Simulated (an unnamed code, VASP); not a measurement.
# Sn: VASP beside the unnamed code, part 3 of 3

Aim: how closely do two programs agree when they are given the same cell, functional and k mesh? The structure shown is the start of the unnamed-code relaxation below; VASP solves that cell, so the two are compared at the walk's first step.

VASP 6.6.1 and the unnamed code.

So far: Set-up; the unnamed code: relaxation, r2SCAN; VASP: single point, r2SCAN, start cell.

This is not the structure that Sn takes at ambient pressure and room temperature (diamond type or space group No. 141); it is a model or a phase of other conditions.

## 3. VASP: single point, r2SCAN, start cell (continued)

Level of this step: r2SCAN; plane waves and PAW (Sn_d) (VASP).

Numbers of over 12 decimals in the logs are rounded to 6 here.

Parts of OUTCAR (step 3):

```text
ion  position               nearest neighbor table
   1  0.498  0.498  0.502-   2 2.80   2 2.80   2 2.84   2 2.84
   2  0.752  0.752  0.748-   1 2.80   1 2.80   1 2.84   1 2.84

  LATTYP: Found a body centered orthorhombic cell.
 ALAT       =     4.4584171498
 B/A-ratio  =     1.0428931633
 C/A-ratio  =     1.4926741434

 Subroutine GETGRP returns: Found  4 space group operations
 (whereof  2 operations were pure point group operations)

The static configuration has the point symmetry C_1h.
 The point group associated with its full space group is C_2h.

   k-points           NKPTS =   1728   k-points in BZ     NKDIM =   1728   number of bands    NBANDS=     20

   dimension x,y,z NGX =    32 NGY =   32 NGZ =   32
   dimension x,y,z NGXF=    64 NGYF=   64 NGZF=   64

   ENCUT  =  440.0 eV  32.34 Ry    5.69 a.u.   7.92  7.92  7.63*2*pi/ulx,y,z

   NELECT =      28.0000    total number of electrons

 k-points in reciprocal lattice and weights: Points of the shifted mesh
   0.04166667  0.04166667  0.04166667       0.001
   0.04166667  0.04166667  0.12500000       0.001
   0.04166667  0.04166667  0.20833333       0.001
   0.04166667  0.04166667  0.29166667       0.001
   0.04166667  0.04166667  0.37500000       0.001
   0.04166667  0.04166667  0.45833333       0.001
   0.04166667  0.04166667  0.54166667       0.001
   0.04166667  0.04166667  0.62500000       0.001
   0.04166667  0.04166667  0.70833333       0.001
[...]
0.95833333  0.95833333  0.87500000       0.001
   0.95833333  0.95833333  0.95833333       0.001

 average (electrostatic) potential at core
       1-107.1133       2-107.1133

 E-fermi :   5.4453

 k-point     1 :       0.0417    0.0417    0.0417
  band No.  band energies     occupation
    ...
     10     -16.4925      2.00000
     11      -5.5680      2.00000
     12       4.6213      2.00000
     13       5.3743      2.00000
     14       5.3863      2.00000
     15       5.8440      0.00000
     16       7.5469      0.00000
     17       7.8582      0.00000
     18       7.9590      0.00000
     19      11.0033      0.00000
    ...

 k-point     2 :       0.0417    0.0417    0.1250
  band No.  band energies     occupation
    ...
     10     -16.4925      2.00000
     11      -5.4673      2.00000
     12       3.7650      2.00000
     13       4.9624      2.00000
     14       5.3154      2.00000
     15       6.1365      0.00000
     16       7.6547      0.00000
     17       7.8828      0.00000
     18       8.7021      0.00000
     19      11.5234      0.00000
    ...

 k-point     3 :       0.0417    0.0417    0.2083
  band No.  band energies     occupation
    ...
     10     -16.4874      2.00000
     11      -5.2244      2.00000
     12       2.4451      2.00000
     13       4.6056      2.00000
     14       5.0426      2.00000
     15       6.0985      0.00000
     16       8.0492      0.00000
     17       8.2900      0.00000
     18       9.5887      0.00000
     19      12.1990      0.00000
    ...

  Total        0.7106433      0.7106433      0.1590783      0.7202224     -0.0094274     -0.0094275
  in kB       16.5061312     16.5061312      3.6949165     16.7286259     -0.2189711     -0.2189729
  external PRESSURE =      12.2357263 kB  Pullay stress =       0.0000000 kB

  energy-cutoff  :      440.00
  volume of cell :       68.98
      direct lattice vectors                 reciprocal lattice vectors
    -0.067612000  3.220189000  3.327482000    -0.152077331  0.152077331  0.150263773
     3.220189000 -0.067612000  3.327482000     0.152077331 -0.152077331  0.150263773
     3.152577000  3.152577000  0.000000000     0.158600408  0.158600408 -0.150263773

 POSITION                                       TOTAL-FORCE (eV/Angst)
 -----------------------------------------------------------------------------------
      3.15238      3.15238      3.31122        -0.002959     -0.002959     -0.099381
      4.72906      4.72906      5.00748         0.002959      0.002959      0.099381
 -----------------------------------------------------------------------------------
    total drift:                                0.000000      0.000000     -0.000000

  FREE ENERGIE OF THE ION-ELECTRON SYSTEM (eV)
  ---------------------------------------------------
  free  energy   TOTEN  =       -49.4689202801 eV

  energy  without entropy=      -49.4688923514  energy(sigma->0) =      -49.46890632

 total charge
# of ion       s       p       d       tot
------------------------------------------
    1        1.127   1.268   9.963  12.359
    2        1.127   1.268   9.963  12.359
--------------------------------------------------
tot          2.254   2.536  19.927  24.717

[... 3 further parts left out ...]
```

The run ends at a pressure of 1.22 GPa, with forces up to 0.099 eV/Å.

## 4. Side by side

Known differences besides the potentials themselves: VASP keeps PBE cores, the unnamed code makes them for the functional; the cutoff is 500 eV in the unnamed code and 440 eV in VASP. Total energies have different zeros and are not compared.

Forces (eV/Å; atoms numbered as in POSCAR):

| atom | unnamed code x, y, z | VASP x, y, z |
| --- | --- | --- |
| Sn1 | -0.003, -0.003, -0.100 | -0.003, -0.003, -0.099 |
| Sn2 | 0.003, 0.003, 0.100 | 0.003, 0.003, 0.099 |

The forces differ by 0.4 meV/Å r.m.s., which is 0.6 % of the r.m.s. force of 0.057 eV/Å (both taken over all components).

## 5. What came out

* r.m.s. force difference (single point, r2SCAN, start cell): 0.37 meV/Å

**Reading.** The r.m.s. force difference is 0.37 meV/Å (single point, r2SCAN, start cell), within the 12 meV/Å picked in this series as the mark of a large difference. Such differences can come from data sets, numerical settings and the points named under the comparisons, not from the functional's error against experiment.

Measured cost of the runs behind these results (r2SCAN, Sn, 2 atoms, k-mesh 12×12×12), on shared hosts:

| program | run | cutoff | hardware | wall time |
| --- | --- | --- | --- | --- |
| VASP | SCF | 440 eV | 2 MPI ranks of AMD EPYC 9R45 (Zen 5) | not given |
| unnamed code | cell relaxation | 500 eV | 4 threads of AMD EPYC 7B13 (Zen 3) | 76 s |

[Lines on the potential files, build, host, timing and source positions are cut from VASP's logs without a mark.]

[Logs are printed without paths, hosts, clocks, repeated set-up lines and the standing remarks that a program may print on its own settings, such as how far it seeks lower states.]

[Hosts, paths, dates, database ids (printed as entryN), source tags and the programs' standing remarks are cut or masked in the printed files.]

[VASP runs that did not converge can be left out without a line of their own.]
